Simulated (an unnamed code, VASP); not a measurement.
# SnO2 (Cassiterite): VASP beside the unnamed code, part 2 of 2

One calculation is typed for both programs; each brings its own data sets and cutoff. How far apart do they land?

VASP 6.6.1 and the unnamed code.

So far. Step 2 (VASP: single point, PBEsol): The run ends at a pressure of 5.34 GPa, with forces up to 0.23 eV/Å. Step 3 (unnamed code: single point, PBEsol): The run ends at a pressure of 4.69 GPa, with forces up to 0.21 eV/Å.

### Step 5. The unnamed code: zone-centre phonons, PBEsol with D3(BJ)

Level of this step: the unnamed code beside VASP: Kohn-Sham DFT, plane waves, PBEsol with D3(BJ) (unnamed code).

Second derivatives magnify differences that forces hide, and they need a tight electronic threshold. The cell compared in this pair holds 72.31 Å³, against 71.53 Å³ for the pair before.

The cell is taken from a series of VASP runs on this material, whose earlier steps may have relaxed, scaled or displaced it; both programs get it as it stands.

input.yaml reads:

```yaml
crystal:
  lattice:
    - [4.7476056037, 0.0, 0.0]
    - [0.0, 4.7476056037, 0.0]
    - [0.0, 0.0, 3.2079194554]
  atoms:
    - { symbol: Sn, position: [0.5, 0.5, 0.5] }
    - { symbol: Sn, position: [0.0, 0.0, 0.0] }
    - { symbol: O, position: [0.8060363113, 0.1939636887, 0.5] }
    - { symbol: O, position: [0.6939636887, 0.6939636887, 0.0] }
    - { symbol: O, position: [0.1939636887, 0.8060363113, 0.5] }
    - { symbol: O, position: [0.3060363113, 0.3060363113, 0.0] }
hamiltonian:
  xc: pbesol
  pseudopotentials: { kind: paw }
  dispersion: d3bj
kpoints:
  mp_grid: { grid: [6, 6, 6] }
scf:
  occupations: { method: gaussian, width: 0.03 }
phonons:
  method: dfpt
  qpoints: [[0, 0, 0]]
```

Launch:

```
dft run input.yaml --threads 4 --pin off --max-ram 9216MiB --backend cpu --events-out ev --progress --plain --runs-dir out
```

Numbers of over 12 decimals in the logs are rounded to 6 here.

The program printed:

```text
zone centre: on kpoints.mp_grid the ground state, and the responses unless they are solved on pairs of k-points, stand on 80 of the mesh's 216 k-points, reduced under 2 symmetry operations, with k and −k counted as one. Each operation leaves every solved displacement unchanged or reverses it
[...]
Crystal: 6 atoms, lattice volume = 72.306 Å³
[...]
non-analytic LO–TO correction: not included (Born effective charges unavailable; polar crystals: no LO–TO splitting at Γ)
--- Phonons (arbitrary-q DFPT): 1 explicit q-point ---
  q = [0, 0, 0] (of the zone-centre solve; hermiticity 2.09e-7, symmetrization 7.60e-14): -0.00 -0.00 0.00 96.07 143.63 218.40 218.40 276.65 276.65 344.32 453.48 460.44 460.44 552.76 589.37 589.37 619.00 745.94
  sum rule: each row above includes the acoustic sum rule's correction from the zone centre's row sums; it moved no ω² by more than (1.12 cm⁻¹)²
[key lines of the parts left out:]
SCF converged after 9 iterations
Free energy (F): -14144.210237 eV
Fermi energy:    9.752140 eV
```

Wall time 19 s (4 threads of Arm Neoverse V2, shared host); peak memory 0.92 GiB; 72 s of CPU time.

### Step 6. VASP: zone-centre phonons, PBEsol with D3(BJ)

The same cell, functional, mesh and smearing now go to VASP, with its own data sets and cutoff.

INCAR reads:

```
SYSTEM = SnO2
PREC = Accurate
ENCUT = 520
EDIFF = 1E-08
NELM = 100
ISMEAR = 0
SIGMA = 0.03
LREAL = .FALSE.
ALGO = Normal
GGA = PS
IVDW = 12
NBANDS = 32
LORBIT = 11
LWAVE = .FALSE.
LCHARG = .FALSE.
KPAR = 8
IBRION = 6
NFREE = 2
POTIM = 0.015
NSW = 1
ISIF = 2
```

POSCAR reads:

```
SnO2
1.0
    4.7476056037      0.0000000000      0.0000000000
    0.0000000000      4.7476056037      0.0000000000
    0.0000000000      0.0000000000      3.2079194554
Sn O
2 4
Direct
    0.5000000000      0.5000000000      0.5000000000
    0.0000000000      0.0000000000      0.0000000000
    0.8060363113      0.1939636887      0.5000000000
    0.6939636887      0.6939636887      0.0000000000
    0.1939636887      0.8060363113      0.5000000000
    0.3060363113      0.3060363113      0.0000000000
```

KPOINTS reads:

```
Automatic mesh
0
Gamma
6 6 6
0 0 0
```

Potentials, in the order of the species: Sn_d and O (PBE family, release 64).

Launch:

```
mpirun -np 8 vasp_std
```

The program printed:

```text
[banner, memory and clock lines left out]
running    8 mpi-ranks, on    1 nodes
[...]
[... a notice as in an earlier step ...]

 [... a notice as in an earlier step ...]

 LDA part: xc-table for (Slater+PW92), standard interpolation
 POSCAR, INCAR and KPOINTS ok, starting setup
[...]
entering main loop
       N       E                     dE             d eps       ncg     rms          rms(c)
DAV:   1     0.625277134149E+03    0.62528E+03   -0.26270E+04  2832   0.252E+03
DAV:   2     0.497845904624E+02   -0.57549E+03   -0.55155E+03  2864   0.671E+02
DAV:   3    -0.406678699990E+02   -0.90452E+02   -0.89236E+02  3016   0.219E+02
DAV:   4    -0.450093937695E+02   -0.43415E+01   -0.43270E+01  3112   0.533E+01
[...]
DAV:  14    -0.396560550360E+02   -0.17017E-06   -0.95197E-07  3728   0.896E-03    0.118E-03
DAV:  15    -0.396560550830E+02   -0.47018E-07   -0.26374E-08  2704   0.144E-03    0.388E-04
DAV:  16    -0.396560550911E+02   -0.80918E-08   -0.56969E-09  2000   0.623E-04
   1 F= -.40802977E+02 E0= -.40802977E+02  d E =-.732074E-11
[... from here on, the cycles between the ionic steps are left out ...]
   2 F= -.40800289E+02 E0= -.40800289E+02  d E =-.361089E-29
   3 F= -.40800289E+02 E0= -.40800289E+02  d E =-.361534E-29
   4 F= -.40800756E+02 E0= -.40800756E+02  d E =-.631222E-11
   5 F= -.40800756E+02 E0= -.40800756E+02  d E =-.631585E-11
   6 F= -.40801493E+02 E0= -.40801493E+02  d E =-.348033E-13
   7 F= -.40801454E+02 E0= -.40801454E+02  d E =-.340042E-25
   8 F= -.40801521E+02 E0= -.40801521E+02  d E =-.109677E-10
   9 F= -.40801521E+02 E0= -.40801521E+02  d E =-.109844E-10
 Finite differences progress:
  Degree of freedom:   4/  4
  Displacement:        2/  2
  Total:               8/  8
```

OUTCAR, selected parts (step 6):

```text
 Edisp (eV)   -1.14692

  FREE ENERGIE OF THE ION-ELECTRON SYSTEM (eV)
  ---------------------------------------------------
  free  energy   TOTEN  =       -40.8015209386 eV

  energy  without entropy=      -40.8015209386  energy(sigma->0) =      -40.80152094

[... 1 part as in an earlier step ...]

[... 1 further part left out ...]
[key lines of the parts left out:]
E-fermi :   6.0246
```

The last energy, forces, stress and levels in OUTCAR belong to the last displaced cell, not to the cell of POSCAR.

### Step 7. Comparison

What differs besides the data sets and the points named for the pairs above, as far as they apply: the unnamed code takes the dispersion share of the force constants at frozen C6 weights, VASP differentiates the full forces; VASP uses finite displacements, the unnamed code perturbation theory. Total energies have different zeros and are not compared.

Compared:

```csv
quantity,unnamed code,VASP,difference
optical mode 1 (cm⁻¹),96.1,90.5,+6.15 %
optical mode 2 (cm⁻¹),143.6,144.4,-0.53 %
optical mode 3 to 4 (cm⁻¹),218.4,217.4,+0.45 %
optical mode 5 to 6 (cm⁻¹),276.6,278.0,-0.49 %
optical mode 7 (cm⁻¹),344.3,343.9,+0.14 %
optical mode 8 (cm⁻¹),453.5,458.4,-1.07 %
optical mode 9 to 10 (cm⁻¹),460.4,463.1,-0.57 %
optical mode 11 (cm⁻¹),552.8,557.4,-0.84 %
optical mode 12 to 13 (cm⁻¹),589.4,595.7,-1.07 %
optical mode 14 (cm⁻¹),619.0,623.1,-0.66 %
optical mode 15 (cm⁻¹),745.9,749.2,-0.43 %
```

Modes are paired by rising frequency and degeneracy, not by their patterns, so a pair may still set unlike modes beside each other.

### Step 8. Results

- r.m.s. force difference (single point, PBEsol): 7.8 meV/Å
- difference in pressure (single point, PBEsol): -0.65 GPa
- r.m.s. difference of the optical zone-centre modes, each program's sorted by frequency (zone-centre phonons, PBEsol with D3(BJ)): 3.7 cm⁻¹
- difference in optical mode 1 (zone-centre phonons, PBEsol with D3(BJ)): +6.1 %

What this shows: The r.m.s. force difference is 7.8 meV/Å (single point, PBEsol), within the 12 meV/Å picked in this series as the mark of a large difference. Among the rows given in per cent, the largest difference of the zone-centre phonons, PBEsol with D3(BJ) pair is in optical mode 1, +6.1 %. How closely two codes agree says nothing of how well the functional describes the real material.

[Lines on the potential files, build, host, timing and source positions are cut from VASP's logs without a mark.]

[Logs are printed without paths, hosts, clocks, repeated set-up lines and the standing remarks that a program may print on its own settings, such as how far it seeks lower states.]

[Hosts, paths, dates, database ids (printed as entryN), source tags and the programs' standing remarks are cut or masked in the printed files.]
